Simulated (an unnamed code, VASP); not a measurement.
# Cross-check of K2LiAlH6 between VASP and the unnamed code

One calculation is typed for both programs; each brings its own data sets. How far apart do they land? The cell is taken from a series of runs on this material, whose earlier steps may have relaxed, scaled, displaced or heated it; both programs get it as it stands.

Main program and level: unnamed code; plane waves, with VASP 6.6.1 beside it; BLYP.

## 1. Starting point

Symmetry: Fm-3m, No. 225, cubic system. The conventional cell has a = 7.761 Å, b = 7.761 Å, c = 7.761 Å, α = 90.00°, β = 90.00°, γ = 90.00°. K has 12 H at 2.75 Å nearest. Li has 6 H at 2.11 Å nearest. Al has 6 H at 1.77 Å nearest. H has 1 Al at 1.77 Å and 1 Li at 2.11 Å and 4 H at 2.50 Å and 4 K at 2.75 Å nearest. Farther neighbours are not listed.

Coordinates:

```cif
data_structure
_symmetry_space_group_name_H-M 'P 1'
_symmetry_Int_Tables_number 1
_cell_length_a 5.4876
_cell_length_b 5.4876
_cell_length_c 5.4876
_cell_angle_alpha 60.000
_cell_angle_beta 60.000
_cell_angle_gamma 60.000
_cell_volume 116.85
loop_
_atom_site_label
_atom_site_type_symbol
_atom_site_fract_x
_atom_site_fract_y
_atom_site_fract_z
_atom_site_occupancy
K1 K 0.75000 0.75000 0.75000 1
K2 K 0.25000 0.25000 0.25000 1
Li3 Li 0.50000 0.50000 0.50000 1
Al4 Al 0.00000 0.00000 0.00000 1
H5 H 0.77211 0.22789 0.22789 1
H6 H 0.77211 0.22789 0.77211 1
H7 H 0.22789 0.77211 0.77211 1
H8 H 0.22789 0.77211 0.22789 1
H9 H 0.22789 0.22789 0.77211 1
H10 H 0.77211 0.77211 0.22789 1
```

## 2. The unnamed code: relaxation of cell and atoms, BLYP

The unnamed code runs on its default PAW (the set named soft_2) files.

The relaxed volume is the usual yardstick between codes: in a stiff, nearly cubic crystal its relative difference is about their pressure difference at one cell divided by the bulk modulus.

input.yaml

```yaml
crystal:
  lattice:
    - [0.0, 3.8803495304, 3.8803495304]
    - [3.8803495304, 0.0, 3.8803495304]
    - [3.8803495304, 3.8803495304, 0.0]
  atoms:
    - { symbol: K, position: [0.75, 0.75, 0.75] }
    - { symbol: K, position: [0.25, 0.25, 0.25] }
    - { symbol: Li, position: [0.5, 0.5, 0.5] }
    - { symbol: Al, position: [0.0, 0.0, 0.0] }
    - { symbol: H, position: [0.77210736, 0.22789264, 0.22789264] }
    - { symbol: H, position: [0.77210736, 0.22789264, 0.77210736] }
    - { symbol: H, position: [0.22789264, 0.77210736, 0.77210736] }
    - { symbol: H, position: [0.22789264, 0.77210736, 0.22789264] }
    - { symbol: H, position: [0.22789264, 0.22789264, 0.77210736] }
    - { symbol: H, position: [0.77210736, 0.77210736, 0.22789264] }
kpoints:
  mp_grid: { grid: [6, 6, 6] }
hamiltonian:
  xc: blyp
scf:
  occupations: { method: gaussian, width: 0.02 }
output:
  forces: true
  stress: true
  eigenvalues: true
relax:
  adjacent_minimum: "off"
  f_tol: 0.005
  max_steps: 60
  cell: { stress_tol: 0.03 }
```

Run with:

```sh
$ dft run input.yaml --threads 8 --pin off --max-ram 16384MiB --backend cpu --events-out ev --progress --plain --runs-dir out
```

Numbers of over 12 decimals in the logs are rounded to 6 here.

The program printed:

```text
Engine: dft, aarch64-unknown-linux-gnu
Pseudopotentials: kind: paw
Pseudopotential: K, paw, valence charge 9, recommended cutoff 420 eV (normal), K.paw
Pseudopotential: Li, paw, valence charge 3, recommended cutoff 420 eV (normal), Li.paw
Pseudopotential: Al, paw, valence charge 3, recommended cutoff 420 eV (normal), Al.paw
Pseudopotential: H, paw, valence charge 1, recommended cutoff 420 eV (normal), H.paw
Functional definition: BLYP
  parameter beta = 0.0042
  parameter a = 0.04918
  parameter b = 0.132
  parameter c = 0.2533
  parameter d = 0.349
  exchange = b88_x(beta = beta)
  correlation = lyp_c(a = a, b = b, c = c, d = d)
Crystal: 10 atoms, lattice volume = 116.854 Å³
Basis set: ecut = 420 eV, 2277 PW (Γ), exchange–correlation on 80×80×80 points (8 copies of the dense FFT grid, shifted against one another)
Bands: 25, of which v1, the nominal top of the filled ones, is band 15 counted from 1 (14 counted from 0)
Symmetry: 48 space group operations
Space group: Fm-3m (ITA 225), of the structure as read, at distance tolerance 4.9e-5 Å
k-points: 16 of 216
Non-local potential: K, projectors of the file, l = 0: 3, l = 1: 2, l = 2: 2
Non-local potential: Li, projectors of the file, l = 0: 3, l = 1: 2, l = 2: 1
Non-local potential: Al, projectors of the file, l = 0: 2, l = 1: 2, l = 2: 1
Non-local potential: H, projectors of the file, l = 0: 2, l = 1: 1
PAW form: soft (Blöchl's): semilocal exchange-correlation on the pseudo side does not see the compensation charge
PAW frozen core: K, regenerated for the run's functional, and the local potential with it (the file was generated under x = pbe(κ = 0.804, μ = 0.219515), c = pbe(β = 0.066725))
PAW frozen core: Al, regenerated for the run's functional, and the local potential with it (the file was generated under x = pbe(κ = 0.804, μ = 0.219515), c = pbe(β = 0.066725))
PAW one-centre angular grid: K, 110 points (default); XC on 64 Gauss nodes
PAW one-centre angular grid: Li, 110 points (default); XC on 96 Gauss nodes
PAW one-centre angular grid: Al, 110 points (default); XC on 64 Gauss nodes
PAW one-centre angular grid: H, 110 points (default); XC on 64 Gauss nodes
Initial density: superposition of atomic densities (neutral atoms: chi_scale 0, normalization atom), corrected by the library's trained network
Initial wavefunctions: pseudopotential atomic-orbital guess
Functional: x = b88, c = lyp
SCF iter   1: F=—  HF=-3931.232230 eV  |F-HF|=—  |Δ(HF+E_count)|=         —  Δρ=9.40e-3  dr2=7.13e-2  ethr=1.77e-3  ⟨swp⟩=6.7  Hψ=2173  notcnv=0  defer=6
preconditioner: auto → none  [insulator: Δε(μ)=2.930 eV  Ē_g=14.312 eV  σ=0.020 eV  W_gap=1.00  n_scr=14 (ndim 8)  ℏωp=16.8 eV  f_vac=0.000  D(μ)=0.00/eV (n_scr^D=0)  ε∞_Penn≈2.4]
SCF iter   2: F=—  HF=-3931.210711 eV  |F-HF|=—  |Δ(HF+E_count)|=   2.15e-2  Δρ=3.10e-3  dr2=7.38e-3  ethr=2.38e-4  ⟨swp⟩=2.0  Hψ=643  notcnv=0  defer=45
SCF iter   3: F=—  HF=-3931.209366 eV  |F-HF|=—  |Δ(HF+E_count)|=   1.34e-3  Δρ=2.85e-4  dr2=5.63e-5  ethr=2.46e-5  ⟨swp⟩=2.0  Hψ=565  notcnv=0  defer=45
SCF iter   4: F=—  HF=-3931.209453 eV  |F-HF|=—  |Δ(HF+E_count)|=   8.71e-5  Δρ=7.86e-5  dr2=7.07e-6  ethr=1.88e-7  ⟨swp⟩=2.1  Hψ=547  notcnv=0  defer=45
SCF iter   5: F=—  HF=-3931.209451 eV  |F-HF|=—  |Δ(HF+E_count)|=   1.93e-6  Δρ=1.17e-5  dr2=1.08e-7  ethr=2.36e-8  ⟨swp⟩=2.0  Hψ=558  notcnv=0  defer=45
SCF iter   6: F=-3931.209451 eV  HF=-3931.209451 eV  |F-HF|=1.58e-8  |Δ(HF+E_count)|=   8.45e-8  Δρ=3.67e-6  dr2=2.95e-8  ethr=3.33e-10  ⟨swp⟩=10.2  Hψ=2100  notcnv=0
SCF 1 converged in 6 iterations: F = -3931.209451 eV  dr2 = 2.95e-8
  greatest PAW one-centre occupation: 1.000 electrons in one spin orbital (limit 2), on the Li atom at site 2 (counted from 0), in its partial waves of l = 0
relax step   1: F+E_penalty+E_count = -3931.20945125 eV  Δ(F+E_penalty+E_count) = +0.000e0 eV  max|allowed force component| = 3.710e-2 eV/Å  Δτ_max = 0.0000 Å  P = +1.955 GPa  Ω = 116.854 Å³  (6 SCF iters, dr2 threshold 1.00e-7 eV, accepted)
[...]
relax step   5: F+E_penalty+E_count = -3931.24917948 eV  Δ(F+E_penalty+E_count) = -6.790e-3 eV  max|allowed force component| = 1.571e-3 eV/Å  Δτ_max = 0.0000 Å  P = +0.039 GPa  Ω = 123.796 Å³  stress off target by 3.85e-2 GPa  SCF on the basis re-selected at this cell (its energy is not comparable with the rows above)  (6 SCF iters)
[...]
relax step   6: F+E_penalty+E_count = -3931.24906662 eV  Δ(F+E_penalty+E_count) = +1.129e-4 eV  max|allowed force component| = 6.825e-6 eV/Å  Δτ_max = 0.0007 Å  P = +0.003 GPa  Ω = 123.970 Å³  energy of the carried Pulay correction = -1.391e-4 eV  (5 SCF iters, dr2 threshold 3.71e-9 eV, accepted)
[...]
relax step   7: F+E_penalty+E_count = -3931.24924103 eV  Δ(F+E_penalty+E_count) = -1.744e-4 eV  max|allowed force component| = 2.529e-5 eV/Å  Δτ_max = 0.0000 Å  P = +0.004 GPa  Ω = 123.970 Å³  stress off target by 3.87e-3 GPa  SCF on the basis re-selected at this cell (its energy is not comparable with the rows above)  (4 SCF iters)
basis re-selected at this cell: Δ(F+E_penalty+E_count) = -1.744e-4 eV, ΔP = +0.001 GPa vs the last step (what re-selecting the basis moved, of the pressure what is left beyond the Pulay correction that the steps carried, after the strain that the cell walked since its last selection, with what the two solves' SCF thresholds leave and, on support functions, any second-order correction that the steps lacked; it is no m [...]
SCF converged after 4 iterations
Free energy (F): -3931.249241 eV
Harris-Foulkes:  -3931.249241 eV  (|F-HF|=1.64e-11)
Internal energy: -3931.249241 eV  (E = F + TS)
E sigma→0 (E₀):  -3931.249241 eV
Fermi energy:    4.064925 eV
--- Per-component energies (eV) ---
  E_band       = -307.499585
  E_kinetic    = 640.394235
  E_local      = -1333.426112  (includes V_loc(G=0)·N_el)
  E_nonlocal   = 11.761202
  E_hartree    = 446.665131
  E_xc         = -373.518171
  E_vxc        = -439.641198  (∫ρ·V_xc dr)
  E_paw        = -2074.996266  (= ΣΔE_a)
  E_vpaw       = -79.910690  (= ΣTr[D̂ρ^β])
  E_aug_tail   = -0.007270  (compensation charges beyond the density's cutoff)
  E_ewald      = -1248.170639
  E_core_change = 0.048649  (= ΣΔE_core)
  E_smearing   = -0.000000  (= −TS)
  E_closure    = 0.000000  (closes the sum)
  Σ components = -3931.249241   (vs F -3931.249241, Δ=0.00e0)
--- Forces (eV/Å), atoms counted from 1 ---
  atom   1  K     -0.00000000    -0.00000000    -0.00000000
  atom   2  K      0.00000000     0.00000000     0.00000000
  atom   3  Li     0.00000000    -0.00000000     0.00000000
  atom   4  Al     0.00000000    -0.00000000     0.00000000
  atom   5  H     -0.00002529    -0.00000000    -0.00000000
  atom   6  H      0.00000000     0.00002529     0.00000000
  atom   7  H      0.00002529     0.00000000     0.00000000
  atom   8  H     -0.00000000    -0.00002529    -0.00000000
  atom   9  H     -0.00000000    -0.00000000    -0.00002529
  atom  10  H      0.00000000     0.00000000     0.00002529
  max |Σ_I F_I| component: 5.89e-18 eV/Å
--- Stress (GPa, compression-positive) ---
        0.003874      -0.000000      -0.000000
       -0.000000       0.003874      -0.000000
       -0.000000      -0.000000       0.003874
  P = ⅓ Tr σ = 0.0039 GPa (0.039 kbar)
--- Band table (eV; the first three rows and the last of 16) ---
  k-point 0: bands = [... 11 lower, 0.1665, 0.1665, 2.3194, 2.3194, 5.3867, 8.4383, 8.4383, 8.4383, ... 6 higher]
  k-point 1: bands = [... 11 lower, 0.2563, 0.2563, 2.2000, 2.2000, 5.7472, 8.0520, 8.7713, 8.7923, ... 6 higher]
  k-point 2: bands = [... 11 lower, 0.4706, 0.4706, 1.9363, 1.9363, 6.2635, 7.4908, 8.8479, 9.1132, ... 6 higher]
  k-point 15: bands = [... 11 lower, 0.1585, 0.1834, 1.3388, 2.3348, 7.3323, 8.3417, 8.3765, 8.4325, ... 6 higher]
--- Relaxed structure (5 steps of the walk, 5 accepted, 2 SCFs on fresh bases) ---
  F+E_penalty+E_count = -3931.24924103 eV   max|allowed force component| = 2.529e-5 eV/Å   (the final SCF, on the basis selected at the relaxed cell)
  cell:  # Å, volume = 123.9704 Å³
    - [0, 3.957577, 3.957577]
    - [3.957577, 0, 3.957577]
    - [3.957577, 3.957577, 0]
  atoms:
    - { symbol: K, position: [0.75, 0.75, 0.75] }
    - { symbol: K, position: [0.25, 0.25, 0.25] }
    - { symbol: Li, position: [0.5, 0.5, 0.5] }
    - { symbol: Al, position: [2.6823204390012553e-19, 1.7882136260008367e-19, -1.7882136260008372e-19] }
    - { symbol: H, position: [0.774223, 0.225777, 0.225777] }
    - { symbol: H, position: [0.774223, 0.225777, 0.774223] }
    - { symbol: H, position: [0.225777, 0.774223, 0.774223] }
    - { symbol: H, position: [0.225777, 0.774223, 0.225777] }
    - { symbol: H, position: [0.225777, 0.225777, 0.774223] }
    - { symbol: H, position: [0.774223, 0.774223, 0.225777] }
```

Elapsed: 3.7 s, on 8 threads of Arm Neoverse V2, shared host; peak memory 0.49 GiB.

In the SCF lines HF is the Harris–Foulkes energy and dr2 the Hartree energy of the density residual, in eV; the loop may stop once dr2 is under the threshold and the program's other checks hold. Hψ counts applications of the Hamiltonian.

(Part 1 of 2 ends here.)

[Lines on the potential files, build, host, timing and source positions are cut from VASP's logs without a mark.]

[Logs are printed without paths, hosts, clocks, repeated set-up lines and the standing remarks that a program may print on its own settings, such as how far it seeks lower states.]

[Hosts, paths, dates, database ids (printed as entryN), source tags and the programs' standing remarks are cut or masked in the printed files.]

[VASP runs that did not converge can be left out without a line of their own.]
